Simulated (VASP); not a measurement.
# TlIn (R-3m) in VASP: notebook, part 4 of 4

VASP 6.6.1. The steps go on from the part before.

**7. Single point, PBEsol**

This run uses another cell than the first one, of 27.70 Å³/atom.

INCAR reads:

```
SYSTEM = TlIn
  PREC = Accurate
  ENCUT = 520
  EDIFF = 1E-6
  ISMEAR = 0
  SIGMA = 0.1
  LREAL = .False.
  LASPH = .True.
  NELM = 60
  ALGO = Fast
  ISIF = 2
  LWAVE = .False.
  LCHARG = .False.
  GGA = PS
  NBANDS = 20
```

KPOINTS reads:

```
Automatic mesh
0
Gamma
  15 15 15
  0 0 0
```

POSCAR reads:

```
TlIn
1.0
    1.6953690762      0.9788217925      5.5642822650
   -1.6953690762      0.9788217925      5.5642822650
    0.0000000000     -1.9576435850      5.5642822650
Tl In
1 1
Direct
    0.5000000000      0.5000000000      0.5000000000
    0.0000000000      0.0000000000      0.0000000000
```

Potentials or basis: VASP PAW PBE potentials, release 64 (Tl_d, In_d).

On the command line:

```bash
$ cat potpaw_PBE.64/Tl_d/POTCAR potpaw_PBE.64/In_d/POTCAR > POTCAR
$ mpirun -np 1 vasp_std > vasp.out
```

OUTCAR:

```text
SYSTEM = TlIn
   PREC = Accurate
   ENCUT = 520
   EDIFF = 1E-6
   ISMEAR = 0
   LREAL = .False.
   LASPH = .True.
   NELM = 60
   ISIF = 2
   GGA = PS

 ion  position               nearest neighbor table
   1  0.500  0.500  0.500-   2 3.40   2 3.40   2 3.40   2 3.40   2 3.40   2 3.40
   2  0.000  0.000  0.000-   1 3.40   1 3.40   1 3.40   1 3.40   1 3.40   1 3.40

  LATTYP: Found a trigonal (rhomboedric) cell.
 ALAT       =     5.8986104746
 COS(alpha) =     0.8347813479

  Lattice vectors:

 A1 = (   1.6953690762,   0.9788217925,   5.5642822650)
 A2 = (  -1.6953690762,   0.9788217925,   5.5642822650)
 A3 = (   0.0000000000,  -1.9576435850,   5.5642822650)

Analysis of symmetry for initial positions (statically):
=====================================================================
 Subroutine PRICEL returns:
 Original cell was already a primitive cell.

 Routine SETGRP: Setting up the symmetry group for a
 trigonal (rhombohedral) supercell.

 Subroutine GETGRP returns: Found 12 space group operations
 (whereof 12 operations were pure point group operations)
 out of a pool of 12 trial point group operations.

[... 160 lines left out ...]
  free energy    TOTEN  =        -5.58173577 eV

  energy without entropy =       -5.57808314  energy(sigma->0) =       -5.57990945

 E-fermi :   6.6944     XC(G=0): -10.3320

 val. band max:        6.6914477197   @ k =   0.4667   0.4667   0.1333
 cond. band min:       6.6991475846   @ k =   0.3333   0.2667   0.0000
 fundamental gap:      0.0076998649
 Fermi energy:         6.6943758323

 k-point     1 :       0.0000    0.0000    0.0000
  band No.  band energies     occupation
      1      -7.8223      2.00000
      2      -7.7484      2.00000
      3      -7.7484      2.00000
      4      -7.6120      2.00000
      5      -7.6120      2.00000
      6      -4.9579      2.00000
[... 541 lines left out ...]
     19      16.7028      0.00000
     20      18.1054      0.00000

 [... further k-points ...]

------------------------ aborting loop because EDIFF is reached ----------------------------------------

  FORCE on cell =-STRESS in cart. coord.  units (eV):
  Direction    XX          YY          ZZ          XY          YZ          ZX
  --------------------------------------------------------------------------------------
  -------------------------------------------------------------------------------------
  Total       -0.3598666     -0.3598666     -0.3527970      0.0000000     -0.0000000      0.0000000
  in kB      -10.4069576    -10.4069576    -10.2025134      0.0000000     -0.0000000      0.0000000
  external PRESSURE =     -10.3388096 kB  Pullay stress =       0.0000000 kB

 VOLUME and BASIS-vectors are now :
 -----------------------------------------------------------------------------
  energy-cutoff  :      520.00
  volume of cell :       55.40
      direct lattice vectors                 reciprocal lattice vectors
     1.695369076  0.978821793  5.564282265     0.294921033  0.170272738  0.059905899
    -1.695369076  0.978821793  5.564282265    -0.294921033  0.170272738  0.059905899
     0.000000000 -1.957643585  5.564282265     0.000000000 -0.340545476  0.059905899

 POSITION                                       TOTAL-FORCE (eV/Angst)
 -----------------------------------------------------------------------------------
      0.00000      0.00000      8.34642         0.000000     -0.000000      0.000000
      0.00000      0.00000      0.00000        -0.000000      0.000000     -0.000000
 -----------------------------------------------------------------------------------
    total drift:                                0.000000      0.000000     -0.000000

  FREE ENERGIE OF THE ION-ELECTRON SYSTEM (eV)
  ---------------------------------------------------
  free  energy   TOTEN  =        -5.5817357685 eV

  energy  without entropy=       -5.5780831377  energy(sigma->0) =       -5.57990945
```

OSZICAR:

```text
N       E                     dE             d eps       ncg     rms          rms(c)
DAV:   1     0.189152967044E+03    0.18915E+03   -0.13060E+04 13864   0.153E+03
DAV:   2     0.414296621866E+01   -0.18501E+03   -0.17967E+03 13968   0.365E+02
DAV:   3    -0.540167420506E+01   -0.95446E+01   -0.94654E+01 16420   0.874E+01
DAV:   4    -0.564917311372E+01   -0.24750E+00   -0.24737E+00 15864   0.131E+01
DAV:   5    -0.566117134875E+01   -0.11998E-01   -0.11998E-01 18884   0.286E+00    0.314E+00
RMM:   6    -0.559387816905E+01    0.67293E-01   -0.11114E-01 15408   0.331E+00    0.196E+00
RMM:   7    -0.558254345255E+01    0.11335E-01   -0.55682E-02 15233   0.206E+00    0.722E-01
RMM:   8    -0.558161731065E+01    0.92614E-03   -0.55817E-03 16609   0.941E-01    0.780E-02
RMM:   9    -0.558169607119E+01   -0.78761E-04   -0.13063E-03 20359   0.327E-01    0.633E-02
RMM:  10    -0.558172538687E+01   -0.29316E-04   -0.33438E-04 20759   0.199E-01    0.491E-02
RMM:  11    -0.558174400681E+01   -0.18620E-04   -0.15154E-04 16798   0.110E-01    0.308E-02
RMM:  12    -0.558173386481E+01    0.10142E-04   -0.61079E-05 17070   0.925E-02    0.600E-03
RMM:  13    -0.558173538879E+01   -0.15240E-05   -0.20792E-05 19391   0.365E-02    0.375E-03
RMM:  14    -0.558173576851E+01   -0.37973E-06   -0.35137E-06 10240   0.157E-02
   1 F= -.55817358E+01 E0= -.55799095E+01  d E =-.365263E-02
```

stdout:

```text
POSCAR found type information on POSCAR TlIn
 POSCAR found :  2 types and       2 ions
 scaLAPACK will be used
 -----------------------------------------------------------------------------
|                                                                             |
|                                                                             |
|     You enforced a specific xc type in the INCAR file but a different       |
|     I HOPE YOU KNOW WHAT YOU ARE DOING!                                     |
|                                                                             |
 -----------------------------------------------------------------------------

 LDA part: xc-table for (Slater+PW92), standard interpolation
 POSCAR, INCAR and KPOINTS ok, starting setup
 FFT: planning ... GRIDC
 FFT: planning ... GRID_SOFT
 FFT: planning ... GRID
 WAVECAR not read
 entering main loop
WARNING in EDDRMM: call to ZHEGV failed, returncode =   8  4     19
WARNING in EDDRMM: call to ZHEGV failed, returncode =   8  4     18
WARNING in EDDRMM: call to ZHEGV failed, returncode =   6  3     19
WARNING in EDDRMM: call to ZHEGV failed, returncode =   8  4     17
WARNING in EDDRMM: call to ZHEGV failed, returncode =   6  3     20
WARNING in EDDRMM: call to ZHEGV failed, returncode =   8  4     19
WARNING in EDDRMM: call to ZHEGV failed, returncode =   8  4     19
```

Run time: 21 min. Hardware: 1 thread of Oxide Virtual Turin-like, shared host; peak memory 0.58 GiB.

What came out:

- Free energy: -5.5817 eV
- Pressure: -1.0 GPa
- Band gap on the k mesh: zero (bands 13 and 14 overlap by 4.98 eV)

Levels at points of the mesh, in eV from the Fermi level:
| k point | band 9 | band 10 | band 11 | band 12 | band 13 | band 14 | band 15 | band 16 | band 17 | band 18 |
| --- | --- | --- | --- | --- | --- | --- | --- | --- | --- | --- |
| (0.00, 0.00, 0.00) | -11.16 | -11.16 | -9.77 | -4.76 | -3.10 | 8.26 | 8.26 | 10.20 | 10.42 | 10.42 |

Caveat: the PAW data sets were made with another functional, which shifts forces and pressure a little; spin-orbit coupling is left out, which moves the levels of the heavy elements.

**8. The runs side by side**

| task | cell | k mesh | cutoff (eV) | gap on the mesh (eV) | pressure (GPa) |
| --- | --- | --- | --- | --- | --- |
| relaxation of cell and atoms | relaxed to 25 GPa from a = 5.351 Å, angles 33.5°, 2 atoms | 15 × 15 × 15 | 600 | none | 25.0 |
| single point | a = 5.301 Å, angles 33.5°, 2 atoms | 15 × 15 × 15 | 520 | none | 25.1 |
| single point | a = 5.691 Å, angles 33.5°, 2 atoms | 15 × 15 × 15 | 520 | none | 4.0 |
| single point | a = 5.799 Å, angles 33.4°, 2 atoms | 15 × 15 × 15 | 520 | none | 1.0 |
| single point | a = 4.862 Å, angles 33.7°, 2 atoms | 18 × 18 × 18 | 520 | none | 90.2 |
| single point | a = 5.899 Å, angles 33.4°, 2 atoms | 15 × 15 × 15 | 520 | none | -1.0 |

Alike in all rows: level PBEsol; potentials or basis VASP PAW PBE potentials, release 64 (Tl_d, In_d); no spin polarisation; smearing gaussian 0.1 eV.

Caveats: the PAW data sets were made with another functional, which shifts forces and pressure a little; spin-orbit coupling is left out, which moves the levels of the heavy elements; the cell stands under pressure (at least some runs); the cell is relaxed towards a set pressure, so the run minimises the enthalpy, not the energy (at least some runs).

Absolute energies hang on the potentials; compare differences alone.

The gap in the log of VASP goes by the Fermi energy; the results here count the filled bands.